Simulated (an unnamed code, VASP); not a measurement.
# Cross-check of TaS2 between VASP and the unnamed code

Aim: how closely do two programs agree when they are given the same cell, functional and k mesh? Of the first pair: The structure shown is the start of the unnamed-code relaxation below; VASP solves that cell, so the two are compared at the walk's first step.

Method: plane waves, with VASP 6.6.1 beside it; PBEsol with D3(BJ), in the unnamed code.

## 1. The starting structure

The cell holds 6 atoms: 4 S and 2 Ta. Cell: a = 3.382 Å, b = 3.382 Å, c = 24.380 Å, α = 90.0°, β = 90.0°, γ = 120.0°. It derives from TaS2. As first built, before any earlier steps moved the atoms or strained the cell (in the runner's words): kind sheets cut from a layered crystal; sheets 2. Vacuum lies along c.

## 2. The unnamed code: relaxation, PBEsol with D3(BJ)

The unnamed code runs on its default PAW (the set named soft_2) files.

The two programs are compared at the cell with which this relaxation starts, whose forces are those of its first step.

The input, input.yaml:

```yaml
crystal:
  lattice:
    - [3.381812469, 0.0, 0.0]
    - [-1.690906234, 2.928735509, 0.0]
    - [0.0, 0.0, 24.3797108301]
  atoms:
    - { symbol: S, position: [0.333333333, 0.666666667, 0.692367147] }
    - { symbol: Ta, position: [0.666666667, 0.333333333, 0.630242032] }
    - { symbol: S, position: [0.0, 0.0, 0.56807223] }
    - { symbol: S, position: [0.666666667, 0.333333333, 0.43192777] }
    - { symbol: Ta, position: [0.0, 0.0, 0.369757968] }
    - { symbol: S, position: [0.333333333, 0.666666667, 0.307632853] }
kpoints:
  mp_grid: { grid: [12, 12, 1] }
scf:
  occupations: { method: fermi_dirac, width: 0.05 }
  n_extra_bands: 8
hamiltonian:
  xc: pbesol
  pseudopotentials: { kind: paw }
  dispersion: d3bj
output:
  forces: true
  write_potential: true
  volumetric_format: []
relax:
  f_tol: 0.03
  max_steps: 45
  cell: { fix: [c, alpha, beta] }
```

The run is started by

```sh
$ dft run input.yaml --threads 8 --pin off --max-ram 14336MiB --backend cpu --events-out ev --progress --plain --runs-dir out
```

Numbers of over 12 decimals in the logs are rounded to 6 here.

Output:

```text
scf.n_extra_bands = 8 over 25 filled bands (N_el = 50.0): the run solves 33 bands
Engine: dft, aarch64-unknown-linux-gnu
Pseudopotentials: kind: paw
Pseudopotential: S, paw, valence charge 6, recommended cutoff 420 eV (normal), S.paw
Pseudopotential: Ta, paw, valence charge 13, recommended cutoff 420 eV (normal), Ta.paw
Functional definition: PBEsol
  exchange = pbesol_x
  correlation = pbesol_c
Crystal: 6 atoms, lattice volume = 241.467 Å³
Basis set: ecut = 420 eV, 4761 PW (Γ), exchange–correlation on 48×48×360 points (8 copies of the dense FFT grid, shifted against one another)
Bands: 33, of which v1, the nominal top of the filled ones, is band 25 counted from 1 (24 counted from 0)
Symmetry: 12 space group operations
Space group: P-3m1 (ITA 164), of the structure as read, at distance tolerance 6.2e-5 Å
k-points: 19 of 144
Non-local potential: S, projectors of the file, l = 0: 2, l = 1: 2, l = 2: 2
Non-local potential: Ta, projectors of the file, l = 0: 3, l = 1: 2, l = 2: 2, l = 3: 1
PAW form: soft (Blöchl's): semilocal exchange-correlation on the pseudo side does not see the compensation charge
PAW frozen core: S, regenerated for the run's functional, and the local potential with it (the file was generated under x = pbe(κ = 0.804, μ = 0.219515), c = pbe(β = 0.066725))
PAW frozen core: Ta, regenerated for the run's functional, and the local potential with it (the file was generated under x = pbe(κ = 0.804, μ = 0.219515), c = pbe(β = 0.066725))
PAW one-centre angular grid: S, 110 points (default); XC on 64 Gauss nodes
PAW one-centre angular grid: Ta, 590 points (default); XC on 64 Gauss nodes
Initial density: superposition of atomic densities (neutral atoms: chi_scale 0, normalization atom), corrected by the library's trained network
Initial wavefunctions: pseudopotential atomic-orbital guess
Functional: x = pbesol(κ = 0.804, μ = 0.123457), c = pbesol(β = 0.046)
SCF iter   1: F=—  HF=-23160.743343 eV  |F-HF|=—  |Δ(HF+E_count)|=         —  Δρ=4.94e-3  dr2=1.38e-1  ethr=1.77e-3  ⟨swp⟩=8.3  Hψ=3267  notcnv=0  defer=10
preconditioner: auto → LDOS  [metal: Δε(μ)=0.056 eV  Ē_g=8.332 eV  σ=0.050 eV  W_gap=0.26  n_scr=16 (ndim 8)  ℏωp=13.9 eV  f_vac=0.482  D(μ)=3.04/eV (n_scr^D=10)  β→1.0]
SCF iter   2: F=—  HF=-23160.725414 eV  |F-HF|=—  |Δ(HF+E_count)|=   1.79e-2  Δρ=2.69e-3  dr2=2.25e-2  ethr=2.76e-4  ⟨swp⟩=2.9  Hψ=1214  notcnv=0  defer=33
SCF iter   3: F=—  HF=-23160.720836 eV  |F-HF|=—  |Δ(HF+E_count)|=   4.58e-3  Δρ=4.26e-4  dr2=7.27e-4  ethr=4.50e-5  ⟨swp⟩=2.0  Hψ=924  notcnv=0  defer=33
SCF iter   4: F=—  HF=-23160.720751 eV  |F-HF|=—  |Δ(HF+E_count)|=   8.48e-5  Δρ=8.83e-5  dr2=4.37e-5  ethr=1.45e-6  ⟨swp⟩=2.0  Hψ=918  notcnv=0  defer=33
SCF iter   5: F=—  HF=-23160.720862 eV  |F-HF|=—  |Δ(HF+E_count)|=   1.11e-4  Δρ=2.32e-5  dr2=1.44e-6  ethr=8.75e-8  ⟨swp⟩=2.0  Hψ=859  notcnv=0  defer=33
SCF iter   6: F=-23160.720863 eV  HF=-23160.720862 eV  |F-HF|=1.58e-7  |Δ(HF+E_count)|=   4.45e-7  Δρ=6.13e-6  dr2=8.73e-8  ethr=2.00e-10  ⟨swp⟩=11.9  Hψ=5200  notcnv=0
SCF 1 converged in 6 iterations: F = -23160.720863 eV  dr2 = 8.73e-8
  greatest PAW one-centre occupation: 1.000 electrons in one spin orbital (limit 2), on the Ta atom at site 4 (counted from 0), in its partial waves of l = 0
relax step   1: F+E_penalty+E_count = -23160.72086254 eV  Δ(F+E_penalty+E_count) = +0.000e0 eV  max|allowed force component| = 1.390e-1 eV/Å  Δτ_max = 0.0000 Å  P = -2.355 GPa  Ω = 241.467 Å³  fix = [c, alpha, beta]  reactions: c -1.244 GPa  (6 SCF iters, dr2 threshold 1.00e-7 eV, accepted)
[...]
relax step   4: F+E_penalty+E_count = -23160.92238782 eV  Δ(F+E_penalty+E_count) = -7.561e-4 eV  max|allowed force component| = 2.421e-2 eV/Å  Δτ_max = 0.0434 Å  P = -0.163 GPa  Ω = 229.057 Å³  energy of the carried Pulay correction = +9.042e-4 eV  fix = [c, alpha, beta]  reactions: c -0.150 GPa  (5 SCF iters, dr2 threshold 6.00e-7 eV, accepted)
[...]
relax step   5: F+E_penalty+E_count = -23160.92369550 eV  Δ(F+E_penalty+E_count) = -1.308e-3 eV  max|allowed force component| = 9.045e-3 eV/Å  Δτ_max = 0.0216 Å  P = -0.022 GPa  Ω = 228.460 Å³  energy of the carried Pulay correction = +9.489e-4 eV  fix = [c, alpha, beta]  reactions: c -0.029 GPa  (6 SCF iters, dr2 threshold 7.13e-8 eV, accepted)
[...]
relax step   6: F+E_penalty+E_count = -23160.92295079 eV  Δ(F+E_penalty+E_count) = +7.447e-4 eV  max|allowed force component| = 9.027e-3 eV/Å  Δτ_max = 0.0000 Å  P = -0.026 GPa  Ω = 228.460 Å³  fix = [c, alpha, beta]  reactions: c -0.030 GPa  stress off target by 2.36e-2 GPa on what of the cell is left free  SCF on the basis re-selected at this cell (its energy is not comparable with the rows above)  (5 SCF iters)
basis re-selected at this cell: Δ(F+E_penalty+E_count) = +7.447e-4 eV, ΔP = -0.003 GPa vs the last step (what re-selecting the basis moved, of the pressure what is left beyond the Pulay correction that the steps carried, after the strain that the cell walked since its last selection, with what the two solves' SCF thresholds leave and, on support functions, any second-order correction that the steps lacked; it is no m [...]
SCF converged after 5 iterations
Free energy (F): -23160.922951 eV
Harris-Foulkes:  -23160.922951 eV  (|F-HF|=3.64e-11)
Internal energy: -23160.901094 eV  (E = F + TS)
E sigma→0 (E₀):  -23160.912023 eV
Entropy (-TS):   -0.021857 eV (-3.643 meV/atom)
Fermi energy:    2.662393 eV
--- Per-component energies (eV) ---
  E_band       = -765.413122
  E_kinetic    = 1163.577086
  E_local      = -32714.627437  (includes V_loc(G=0)·N_el)
  E_nonlocal   = 149.075060
  E_hartree    = 15823.785164
  E_xc         = -820.742456
  E_vxc        = -760.000419  (∫ρ·V_xc dr)
  E_paw        = -18882.162587  (= ΣΔE_a)
  E_vpaw       = -251.008139  (= ΣTr[D̂ρ^β])
  E_aug_tail   = 0.000292  (compensation charges beyond the density's cutoff)
  E_ewald      = 12121.401223
  E_disp       = -1.882529  (pairwise vdW)
  E_core_change = 0.675090  (= ΣΔE_core)
  E_smearing   = -0.021857  (= −TS)
  E_closure    = -0.000000  (closes the sum)
  Σ components = -23160.922951   (vs F -23160.922951, Δ=0.00e0)
--- Forces (eV/Å), atoms counted from 1 ---
  atom   1  S      0.00000000     0.00000000     0.00176386
  atom   2  Ta     0.00000000     0.00000000    -0.00902739
  atom   3  S      0.00000000     0.00000000     0.00476219
  atom   4  S     -0.00000000    -0.00000000    -0.00476219
  atom   5  Ta    -0.00000000     0.00000000     0.00902739
  atom   6  S     -0.00000000     0.00000000    -0.00176386
  max |Σ_I F_I| component: 3.47e-18 eV/Å
--- Stress (GPa, compression-positive) ---
       -0.023584      -0.000000      -0.000000
       -0.000000      -0.023584      -0.000000
       -0.000000      -0.000000      -0.029783
  P = ⅓ Tr σ = -0.0257 GPa (-0.257 kbar)
--- Band table (eV; the first three rows and the last of 19) ---
  k-point 0: bands = [... 21 lower, 2.1035, 2.2244, 2.2244, 2.8079, 2.8877, 2.8877, 2.9105, 2.9105, ... 4 higher]
  k-point 1: bands = [... 21 lower, 1.3402, 1.6388, 1.7530, 2.7658, 2.9609, 3.3179, 3.3532, 3.4263, ... 4 higher]
  k-point 2: bands = [... 21 lower, 1.0175, 1.0761, 1.1950, 2.4750, 2.6735, 3.7428, 3.9660, 4.0694, ... 4 higher]
  k-point 18: bands = [... 21 lower, -0.9225, -0.4531, -0.4531, 4.0387, 4.2852, 4.2852, 4.4255, 4.4255, ... 4 higher]
--- Relaxed structure (5 steps of the walk, 5 accepted, 1 SCFs on fresh bases) ---
  F+E_penalty+E_count = -23160.92295079 eV   max|allowed force component| = 9.027e-3 eV/Å   (the final SCF, on the basis selected at the relaxed cell)
  cell:  # Å, volume = 228.4596 Å³
    - [3.289464, -2.807921362860575e-10, 0]
    - [-1.644732, 2.848759, 0]
    - [0, 0, 24.3797108301]
  atoms:
    - { symbol: S, position: [0.333333, 0.666667, 0.682438] }
    - { symbol: Ta, position: [0.666667, 0.333333, 0.618902] }
    - { symbol: S, position: [-5.729213566121736e-18, -5.729213565557028e-18, 0.555674] }
    - { symbol: S, position: [0.666667, 0.333333, 0.444326] }
    - { symbol: Ta, position: [5.240193264594444e-18, 5.240193264077935e-18, 0.381098] }
    - { symbol: S, position: [0.333333, 0.666667, 0.317562] }
```

The job ended after 13 s (8 threads of Arm Neoverse N1, shared host; peak memory 0.89 GiB).

The column dr2 measures how far the density is from self-consistency, as an energy; F and HF (Harris–Foulkes) agree once it is small.

## 3. VASP: single point, PBEsol with D3(BJ), start cell, pair 1

The same cell, functional, mesh and smearing now go to VASP, with its own data sets.

Lines of VASP's logs that name or quote its potential files are left out.

The input, INCAR:

```
SYSTEM = TaS2
PREC = Accurate
ENCUT = 400
EDIFF = 1E-06
NELM = 120
ISMEAR = -1
SIGMA = 0.05
LREAL = .FALSE.
ALGO = Normal
GGA = PS
IVDW = 12
NBANDS = 29
LASPH = .TRUE.
LORBIT = 11
LWAVE = .FALSE.
LCHARG = .FALSE.
ISIF = 2
GGA_COMPAT = .FALSE.
KPAR = 2
```

The input, POSCAR:

```
TaS2
1.0
    3.3818120000      0.0000000000      0.0000000000
   -1.6909060000      2.9287360000      0.0000000000
    0.0000000000      0.0000000000     24.3797110000
S Ta
4 2
Direct
    0.3333332195      0.6666664390      0.6923671491
    0.0000000000      0.0000000000      0.5680722384
    0.6666666098      0.3333332195      0.4319277616
    0.3333332195      0.6666664390      0.3076328509
    0.6666666098      0.3333332195      0.6302420074
    0.0000000000      0.0000000000      0.3697579516
```

The input, KPOINTS:

```
Automatic mesh
0
Gamma
12 12 1
0 0 0
```

PAW data sets: S and Ta_pv (PBE family, release 64).

The run is started by

```sh
$ mpirun -np 2 vasp_std
```

Output:

```text
[banner, memory and clock lines left out]
running    2 mpi-ranks, on    1 nodes
 distrk:  each k-point on    1 cores,    2 groups
 distr:  one band on    1 cores,    1 groups

 POSCAR found type information on POSCAR S Ta
 POSCAR found :  2 types and       6 ions
|                                                                             |
|               ----> ADVICE to this user running VASP <----                  |
|                                                                             |
|     You enforced a specific xc type in the INCAR file but a different       |
|     [... a line on the potential file left out ...]
|     I HOPE YOU KNOW WHAT YOU ARE DOING!                                     |
|                                                                             |

 LDA part: xc-table for (Slater+PW92), standard interpolation
 POSCAR, INCAR and KPOINTS ok, starting setup
 FFT: planning ... GRIDC
 FFT: planning ... GRID_SOFT
 FFT: planning ... GRID
 WAVECAR not read
 entering main loop
       N       E                     dE             d eps       ncg     rms          rms(c)
DAV:   1     0.294406332660E+03    0.29441E+03   -0.19864E+04  1318   0.108E+03
DAV:   2    -0.251003485475E+02   -0.31951E+03   -0.31109E+03  1403   0.267E+02
DAV:   3    -0.511617839751E+02   -0.26061E+02   -0.25392E+02  1314   0.737E+01
DAV:   4    -0.521405874238E+02   -0.97880E+00   -0.96966E+00  1472   0.149E+01
DAV:   5    -0.521699821610E+02   -0.29395E-01   -0.29357E-01  1461   0.247E+00    0.269E+01
DAV:   6    -0.493240433092E+02    0.28459E+01   -0.11752E+01  1232   0.179E+01    0.145E+01
DAV:   7    -0.490782174530E+02    0.24583E+00   -0.19642E+00  1263   0.649E+00    0.358E+00
DAV:   8    -0.490488281767E+02    0.29389E-01   -0.25675E-01  1344   0.280E+00    0.122E+00
DAV:   9    -0.490457385029E+02    0.30897E-02   -0.28525E-02  1624   0.805E-01    0.653E-01
DAV:  10    -0.490433921570E+02    0.23463E-02   -0.15337E-02  1344   0.677E-01    0.155E-01
DAV:  11    -0.490431434916E+02    0.24867E-03   -0.24426E-03  1375   0.265E-01    0.727E-02
DAV:  12    -0.490430921892E+02    0.51302E-04   -0.28905E-04  1325   0.966E-02    0.583E-02
DAV:  13    -0.490430675176E+02    0.24672E-04   -0.15160E-04  1404   0.472E-02    0.287E-02
DAV:  14    -0.490431182263E+02   -0.50709E-04   -0.83740E-05  1325   0.354E-02    0.102E-02
DAV:  15    -0.490431674105E+02   -0.49184E-04   -0.19757E-05  1380   0.173E-02    0.100E-02
DAV:  16    -0.490431894559E+02   -0.22045E-04   -0.18417E-05  1279   0.128E-02    0.659E-03
DAV:  17    -0.490432154019E+02   -0.25946E-04   -0.28127E-06  1108   0.606E-03    0.384E-03
DAV:  18    -0.490432533605E+02   -0.37959E-04   -0.63384E-06  1119   0.622E-03    0.257E-03
DAV:  19    -0.490432665161E+02   -0.13156E-04   -0.21898E-07   860   0.177E-03    0.273E-03
DAV:  20    -0.490433073208E+02   -0.40805E-04   -0.33111E-06  1071   0.448E-03    0.122E-03
DAV:  21    -0.490433120527E+02   -0.47319E-05   -0.14007E-07   852   0.137E-03    0.997E-04
DAV:  22    -0.490433159912E+02   -0.39384E-05   -0.23075E-07   879   0.103E-03    0.781E-04
DAV:  23    -0.490433180054E+02   -0.20142E-05   -0.13506E-07   844   0.979E-04    0.252E-04
DAV:  24    -0.490433182946E+02   -0.28922E-06   -0.34707E-08   831   0.503E-04
   1 F= -.50723414E+02 E0= -.50710534E+02  d E =-.257599E-01
```

[end of part 1 of 2]

[Lines on the potential files, build, host, timing and source positions are cut from VASP's logs without a mark.]

[Logs are printed without paths, hosts, clocks, repeated set-up lines and the standing remarks that a program may print on its own settings, such as how far it seeks lower states.]

[Hosts, paths, dates, database ids (printed as entryN), source tags and the programs' standing remarks are cut or masked in the printed files.]

[VASP runs that did not converge can be left out without a line of their own.]
